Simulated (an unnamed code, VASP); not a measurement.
## GaH3O3 (R-3) in two plane-wave programs

Wanted: the spread between two codes on one cell, functional and k mesh. Of the first pair: The structure shown is the start of the unnamed-code relaxation below; VASP solves that cell, so the two are compared at the walk's first step.

Program: the unnamed code. Level of theory: plane waves, with VASP 6.6.1 beside it; r2SCAN. Results are calculated unless marked as measured.

### Step 1. The structure

The structure is trigonal, space group R-3 (No. 148). The conventional cell has a = 10.563 Å, b = 10.563 Å, c = 6.386 Å, α = 90.00°, β = 90.00°, γ = 120.00°. Nearest to Ga lie 6 O at 1.97 to 2.03 Å. Nearest to Ga lie 6 O at 1.99 Å. H has 1 O at 0.99 Å nearest. Nearest to O lie 2 H at 0.99 to 1.65 Å and 2 Ga at 1.97 to 2.03 Å. Nearest to O lie 2 H at 0.99 to 1.79 Å and 2 Ga at 1.98 to 1.99 Å. Farther neighbours and most contacts between anions are not listed.

### Step 2. The unnamed code: relaxation, r2SCAN

The unnamed code runs on its PAW soft_1 files.

The two programs are compared at the cell with which this relaxation starts, whose forces are those of its first step.

input.yaml reads:

```yaml
crystal:
  lattice:
    - [5.2816123, 3.0493403, 2.1286056]
    - [-5.2816123, 3.0493403, 2.1286056]
    - [0.0, -6.0986806, 2.1286056]
  atoms:
    - { symbol: Ga, position: [0.5, 1.0, 0.0] }
    - { symbol: Ga, position: [0.5, 0.5, 0.5] }
    - { symbol: Ga, position: [1.0, 0.5, 1.0] }
    - { symbol: Ga, position: [0.0, 1.0, 0.5] }
    - { symbol: H, position: [0.18388134, 0.73190738, 0.54947074] }
    - { symbol: H, position: [0.95727609, 0.65604852, 0.69942914] }
    - { symbol: H, position: [0.04272391, 0.34395148, 0.30057086] }
    - { symbol: H, position: [0.81611866, 0.26809262, 0.45052926] }
    - { symbol: H, position: [0.26809262, 0.45052926, 0.81611866] }
    - { symbol: H, position: [0.34395148, 0.30057086, 0.04272391] }
    - { symbol: H, position: [0.65604852, 0.69942914, 0.95727609] }
    - { symbol: H, position: [0.73190738, 0.54947074, 0.18388134] }
    - { symbol: H, position: [0.69942914, 0.95727609, 0.65604852] }
    - { symbol: H, position: [0.54947074, 0.18388134, 0.73190738] }
    - { symbol: H, position: [0.45052926, 0.81611866, 0.26809262] }
    - { symbol: H, position: [0.30057086, 0.04272391, 0.34395148] }
    - { symbol: O, position: [0.18083703, 0.85986687, 0.68448436] }
    - { symbol: O, position: [0.82427156, 0.51488758, 0.69241838] }
    - { symbol: O, position: [0.17572844, 0.48511242, 0.30758162] }
    - { symbol: O, position: [0.81916297, 0.14013313, 0.31551564] }
    - { symbol: O, position: [0.14013313, 0.31551564, 0.81916297] }
    - { symbol: O, position: [0.48511242, 0.30758162, 0.17572844] }
    - { symbol: O, position: [0.51488758, 0.69241838, 0.82427156] }
    - { symbol: O, position: [0.85986687, 0.68448436, 0.18083703] }
    - { symbol: O, position: [0.69241838, 0.82427156, 0.51488758] }
    - { symbol: O, position: [0.68448436, 0.18083703, 0.85986687] }
    - { symbol: O, position: [0.31551564, 0.81916297, 0.14013313] }
    - { symbol: O, position: [0.30758162, 0.17572844, 0.48511242] }
basis:
  ecutwfc: 500
  xc_grid: 2
hamiltonian:
  xc: r2scan
  pseudopotentials: { kind: paw, paw: { folder: soft_1 } }
kpoints:
  mp_grid: { grid: [5, 5, 5] }
scf:
  occupations: { method: fermi_dirac, width: 0.01 }
  max_iter: 150
output:
  forces: true
  stress: true
relax:
  f_tol: 0.01
  max_steps: 60
  cell: {}
checkpoint:
  write: "../r2scan.run"
  compress: false
  write_wavefunctions: false
  write_every: 100000
```

On the command line:

```sh
> dft run input.yaml --threads 4 --pin off --max-ram 6594MiB --backend cpu --events-out ev --progress --plain --runs-dir out
```

Numbers of over 12 decimals in the logs are rounded to 6 here.

The log of the run:

```text
Engine: dft, aarch64-unknown-linux-gnu
Pseudopotentials: kind: paw
Pseudopotential: Ga, paw, valence charge 13, recommended cutoff 500 eV (meta_gga), soft_1/Ga.paw
Pseudopotential: H, paw, valence charge 1, recommended cutoff 500 eV (meta_gga), soft_1/H.paw
Pseudopotential: O, paw, valence charge 6, recommended cutoff 500 eV (meta_gga), soft_1/O.paw
Functional definition: r2SCAN
  parameter k0 = 0.174
  parameter k1 = 0.065
  parameter a1 = 4.9479
  exchange = r2scan_x(k0 = k0, k1 = k1, a1 = a1)
  correlation = r2scan_c
Crystal: 28 atoms, lattice volume = 205.693 Å³
Basis set: ecut = 500 eV, 5233 PW (Γ), exchange–correlation on 96×96×96 points (8 copies of the dense FFT grid, shifted against one another)
Bands: 96, of which v1, the nominal top of the filled ones, is band 68 counted from 1 (67 counted from 0)
Symmetry: 6 space group operations
Space group: R-3 (ITA 148), of the structure as read, at distance tolerance 5.9e-5 Å
k-points: 23 of 125
Non-local potential: Ga, projectors of the file, l = 0: 2, l = 1: 2, l = 2: 3, l = 3: 1
Non-local potential: H, projectors of the file, l = 0: 2, l = 1: 1
Non-local potential: O, projectors of the file, l = 0: 2, l = 1: 2, l = 2: 1
PAW form: soft (Blöchl's): semilocal exchange-correlation on the pseudo side does not see the compensation charge
PAW frozen core: Ga, regenerated for the run's functional (the file was generated under x = pbe(κ = 0.804, μ = 0.219515), c = pbe(β = 0.066725))
PAW frozen core: O, regenerated for the run's functional (the file was generated under x = pbe(κ = 0.804, μ = 0.219515), c = pbe(β = 0.066725))
PAW one-centre angular grid: Ga, 590 points (default); XC on 160 Gauss nodes
PAW one-centre angular grid: H, 302 points (default); XC on 160 Gauss nodes
PAW one-centre angular grid: O, 302 points (default); XC on 160 Gauss nodes
Initial density: superposition of atomic densities (chi_scale 0.1, normalization cell, long waves kept (reshape's long-wave potential 0.05 eV rms))
Initial wavefunctions: pseudopotential atomic-orbital guess
Functional: x = r2scan, c = r2scan; τ floored in thin density (d = 2e-4 eV/Å³)
SCF iter   1: F=—  HF=-22193.112069 eV  |F-HF|=—  |Δ(HF+E_count)|=         —  Δρ=1.50e-1  dr2=2.62e1  dr2_τ=2.18e0  ethr=3.10e-3  ⟨swp⟩=6.1  Hψ=9007  notcnv=0  defer=2
preconditioner: auto → Resta (q_TF=auto, 2.547 Å⁻¹)  ε∞=2.8  [insulator: Δε(μ)=5.206 eV  Ē_g=22.366 eV  σ=0.010 eV  W_gap=1.00  n_scr=54 (ndim 8)  ℏωp=30.2 eV  f_vac=0.022  D(μ)=0.00/eV (n_scr^D=0)  ε∞_Penn≈2.8]
SCF iter   2: F=—  HF=-22185.753511 eV  |F-HF|=—  |Δ(HF+E_count)|=    7.36e0  Δρ=6.36e-2  dr2=4.49e0  dr2_τ=2.70e-1  ethr=3.10e-3  ⟨swp⟩=2.9  Hψ=4288  notcnv=0  defer=514
SCF iter   3: F=—  HF=-22184.690035 eV  |F-HF|=—  |Δ(HF+E_count)|=    1.06e0  Δρ=1.88e-2  dr2=5.95e-1  dr2_τ=3.14e-2  ethr=3.10e-3  ⟨swp⟩=3.9  Hψ=3136  notcnv=0  defer=123
automatic band count: iteration 3 solves 79 bands in place of 96: the levels show a gap, and the empty bands left out lie too high to hold charge; the band table lists the bands solved (type scf.n_extra_bands for more)
SCF iter   4: F=—  HF=-22184.570647 eV  |F-HF|=—  |Δ(HF+E_count)|=   1.19e-1  Δρ=5.52e-3  dr2=4.14e-2  dr2_τ=1.49e-3  ethr=4.38e-4  ⟨swp⟩=3.0  Hψ=3183  notcnv=0  defer=123
SCF iter   5: F=—  HF=-22184.599972 eV  |F-HF|=—  |Δ(HF+E_count)|=   2.93e-2  Δρ=2.80e-3  dr2=1.14e-2  dr2_τ=1.26e-3  ethr=3.04e-5  ⟨swp⟩=3.0  Hψ=3457  notcnv=0  defer=123
SCF iter   6: F=—  HF=-22184.592834 eV  |F-HF|=—  |Δ(HF+E_count)|=   7.14e-3  Δρ=5.48e-4  dr2=4.89e-4  dr2_τ=2.31e-5  ethr=8.37e-6  ⟨swp⟩=3.0  Hψ=3368  notcnv=0  defer=123
SCF iter   7: F=—  HF=-22184.593417 eV  |F-HF|=—  |Δ(HF+E_count)|=   5.83e-4  Δρ=2.42e-4  dr2=1.01e-4  dr2_τ=7.32e-6  ethr=3.59e-7  ⟨swp⟩=3.0  Hψ=3623  notcnv=0  defer=123
SCF iter   8: F=—  HF=-22184.593462 eV  |F-HF|=—  |Δ(HF+E_count)|=   4.52e-5  Δρ=1.35e-4  dr2=2.46e-5  dr2_τ=2.23e-6  ethr=7.46e-8  ⟨swp⟩=2.0  Hψ=3210  notcnv=0  defer=123
SCF iter   9: F=—  HF=-22184.593308 eV  |F-HF|=—  |Δ(HF+E_count)|=   1.54e-4  Δρ=3.80e-5  dr2=2.36e-6  dr2_τ=1.41e-7  ethr=1.81e-8  ⟨swp⟩=2.5  Hψ=3887  notcnv=0  defer=123
SCF iter  10: F=-22184.593311 eV  HF=-22184.593311 eV  |F-HF|=6.00e-8  |Δ(HF+E_count)|=   2.53e-6  Δρ=5.25e-6  dr2=6.36e-8  dr2_τ=2.47e-9  ethr=7.35e-11  ⟨swp⟩=3.6  Hψ=8462  notcnv=0
SCF 1 converged in 10 iterations: F = -22184.593311 eV  dr2 = 6.36e-8
  greatest PAW one-centre occupation: 0.997 electrons in one spin orbital (limit 2), on the Ga atom at site 3 (counted from 0), in its partial waves of l = 2
relax step   1: F+E_penalty+E_count = -22184.59331073 eV  Δ(F+E_penalty+E_count) = +0.000e0 eV  max|allowed force component| = 1.269e-1 eV/Å  Δτ_max = 0.0000 Å  P = -0.605 GPa  Ω = 205.693 Å³  (10 SCF iters, dr2 threshold 1.00e-7 eV, accepted)
[...]
relax step   5: F+E_penalty+E_count = -22184.60722606 eV  Δ(F+E_penalty+E_count) = -2.428e-4 eV  max|allowed force component| = 1.908e-3 eV/Å  Δτ_max = 0.0019 Å  P = +0.000 GPa  Ω = 206.691 Å³  energy of the carried Pulay correction = -9.670e-4 eV  (5 SCF iters, dr2 threshold 1.15e-7 eV, accepted)
[...]
relax step   6: F+E_penalty+E_count = -22184.60817720 eV  Δ(F+E_penalty+E_count) = -9.511e-4 eV  max|allowed force component| = 1.914e-3 eV/Å  Δτ_max = 0.0000 Å  P = +0.001 GPa  Ω = 206.691 Å³  stress off target by 7.66e-3 GPa  SCF on the basis re-selected at this cell (its energy is not comparable with the rows above)  (5 SCF iters)
basis re-selected at this cell: Δ(F+E_penalty+E_count) = -9.511e-4 eV, ΔP = +0.001 GPa vs the last step (what re-selecting the basis moved, of the pressure what is left beyond the Pulay correction that the steps carried, after the strain that the cell walked since its last selection, with what the two solves' SCF thresholds leave and, on support functions, any second-order correction that the steps lacked; it is no m [...]
SCF converged after 5 iterations
Free energy (F): -22184.608177 eV
Harris-Foulkes:  -22184.608177 eV  (|F-HF|=1.46e-11)
Internal energy: -22184.608177 eV  (E = F + TS)
E sigma→0 (E₀):  -22184.608177 eV
Fermi energy:    6.210638 eV
--- Per-component energies (eV) ---
  E_band       = -639.438934
  E_kinetic    = 2660.974042
  E_local      = -11045.391206  (includes V_loc(G=0)·N_el)
  E_nonlocal   = 300.195771
  E_hartree    = 5639.860321
  E_xc         = -1183.127484
  E_vxc        = -1604.122124  (∫ρ·V_xc dr)
  E_paw        = -10065.527340  (= ΣΔE_a)
  E_vpaw       = -2331.166196  (= ΣTr[D̂ρ^β])
  E_aug_tail   = 0.002857  (compensation charges beyond the density's cutoff)
  E_vtau       = 100.347657  (kinetic-family band-sum trace: ∫τ·v_τ [+ j·A + Jᵃ·Aᵃ] dr)
  E_ewald      = -8488.599582
  E_core_change = -2.995555  (= ΣΔE_core)
  E_smearing   = -0.000000  (= −TS)
  E_closure    = -0.000000  (closes the sum)
  Σ components = -22184.608177   (vs F -22184.608177, Δ=0.00e0)
--- Forces (eV/Å), atoms counted from 1 ---
  atom   1  Ga     0.00000000     0.00000000     0.00000000
  atom   2  Ga     0.00000000     0.00000000     0.00000000
  atom   3  Ga     0.00000000     0.00000000     0.00000000
  atom   4  Ga     0.00000000     0.00000000     0.00000000
  atom   5  H      0.00179226     0.00048495    -0.00071021
  atom   6  H     -0.00011404     0.00038967    -0.00027986
  atom   7  H      0.00011404    -0.00038967     0.00027986
  atom   8  H     -0.00179226    -0.00048495     0.00071021
  atom   9  H      0.00047615     0.00179462     0.00071021
  atom  10  H     -0.00039448     0.00009607     0.00027986
  atom  11  H      0.00039448    -0.00009607    -0.00027986
  atom  12  H     -0.00047615    -0.00179462    -0.00071021
  atom  13  H     -0.00028044    -0.00029360    -0.00027986
  atom  14  H     -0.00131611     0.00130966    -0.00071021
  atom  15  H      0.00131611    -0.00130966     0.00071021
  atom  16  H      0.00028044     0.00029360     0.00027986
  atom  17  O     -0.00136628     0.00007079     0.00191434
  atom  18  O      0.00144408    -0.00082287    -0.00036052
  atom  19  O     -0.00144408     0.00082287     0.00036052
  atom  20  O      0.00136628    -0.00007079    -0.00191434
  atom  21  O     -0.00074445    -0.00114784    -0.00191434
  atom  22  O      0.00143467     0.00083917     0.00036052
  atom  23  O     -0.00143467    -0.00083917    -0.00036052
  atom  24  O      0.00074445     0.00114784     0.00191434
  atom  25  O     -0.00000941     0.00166204    -0.00036052
  atom  26  O      0.00062184    -0.00121863     0.00191434
  atom  27  O     -0.00062184     0.00121863    -0.00191434
  atom  28  O      0.00000941    -0.00166204     0.00036052
  max |Σ_I F_I| component: 1.30e-18 eV/Å
--- Stress (GPa, compression-positive) ---
        0.005761      -0.000003       0.000000
        0.000003       0.005761      -0.000000
        0.000000      -0.000000      -0.007656
  P = ⅓ Tr σ = 0.0013 GPa (0.013 kbar)
--- Relaxed structure (5 steps of the walk, 5 accepted, 1 SCFs on fresh bases) ---
  F+E_penalty+E_count = -22184.60817720 eV   max|allowed force component| = 1.914e-3 eV/Å   (the final SCF, on the basis selected at the relaxed cell)
  cell:  # Å, volume = 206.6911 Å³
    - [5.290378, 3.054401, 2.131855]
    - [-5.290378, 3.054401, 2.131855]
    - [-2.190567868496649e-19, -6.108802, 2.131855]
  atoms:
    - { symbol: Ga, position: [0.5, 1.0, 0.0] }
    - { symbol: Ga, position: [0.5, 0.5, 0.5] }
    - { symbol: Ga, position: [1.000000, 0.500000, 1.0] }
    - { symbol: Ga, position: [0.0, 1.0, 0.5] }
    - { symbol: H, position: [0.183972, 0.734699, 0.552383] }
    - { symbol: H, position: [0.954730, 0.655905, 0.701769] }
    - { symbol: H, position: [0.045270, 0.344095, 0.298231] }
    - { symbol: H, position: [0.816028, 0.265301, 0.447617] }
    - { symbol: H, position: [0.265301, 0.447617, 0.816028] }
    - { symbol: H, position: [0.344095, 0.298231, 0.045270] }
    - { symbol: H, position: [0.655905, 0.701769, 0.954730] }
    - { symbol: H, position: [0.734699, 0.552383, 0.183972] }
    - { symbol: H, position: [0.701769, 0.954730, 0.655905] }
    - { symbol: H, position: [0.552383, 0.183972, 0.734699] }
    - { symbol: H, position: [0.447617, 0.816028, 0.265301] }
    - { symbol: H, position: [0.298231, 0.045270, 0.344095] }
    - { symbol: O, position: [0.182929, 0.863328, 0.686893] }
    - { symbol: O, position: [0.822761, 0.515067, 0.693971] }
    - { symbol: O, position: [0.177239, 0.484933, 0.306029] }
    - { symbol: O, position: [0.817071, 0.136672, 0.313107] }
    - { symbol: O, position: [0.136672, 0.313107, 0.817071] }
    - { symbol: O, position: [0.484933, 0.306029, 0.177239] }
    - { symbol: O, position: [0.515067, 0.693971, 0.822761] }
    - { symbol: O, position: [0.863328, 0.686893, 0.182929] }
    - { symbol: O, position: [0.693971, 0.822761, 0.515067] }
    - { symbol: O, position: [0.686893, 0.182929, 0.863328] }
    - { symbol: O, position: [0.313107, 0.817071, 0.136672] }
    - { symbol: O, position: [0.306029, 0.177239, 0.484933] }
```

It took 63 s on 4 threads of Arm Neoverse V1, shared host; peak memory 1.2 GiB.

The column dr2 measures how far the density is from self-consistency, as an energy; F and HF (Harris–Foulkes) agree once it is small.

(Part 1 of 3 ends here.)

[Lines on the potential files, build, host, timing and source positions are cut from VASP's logs without a mark.]

[Logs are printed without paths, hosts, clocks, repeated set-up lines and the standing remarks that a program may print on its own settings, such as how far it seeks lower states.]

[Hosts, paths, dates, database ids (printed as entryN), source tags and the programs' standing remarks are cut or masked in the printed files.]

[VASP runs that did not converge can be left out without a line of their own.]
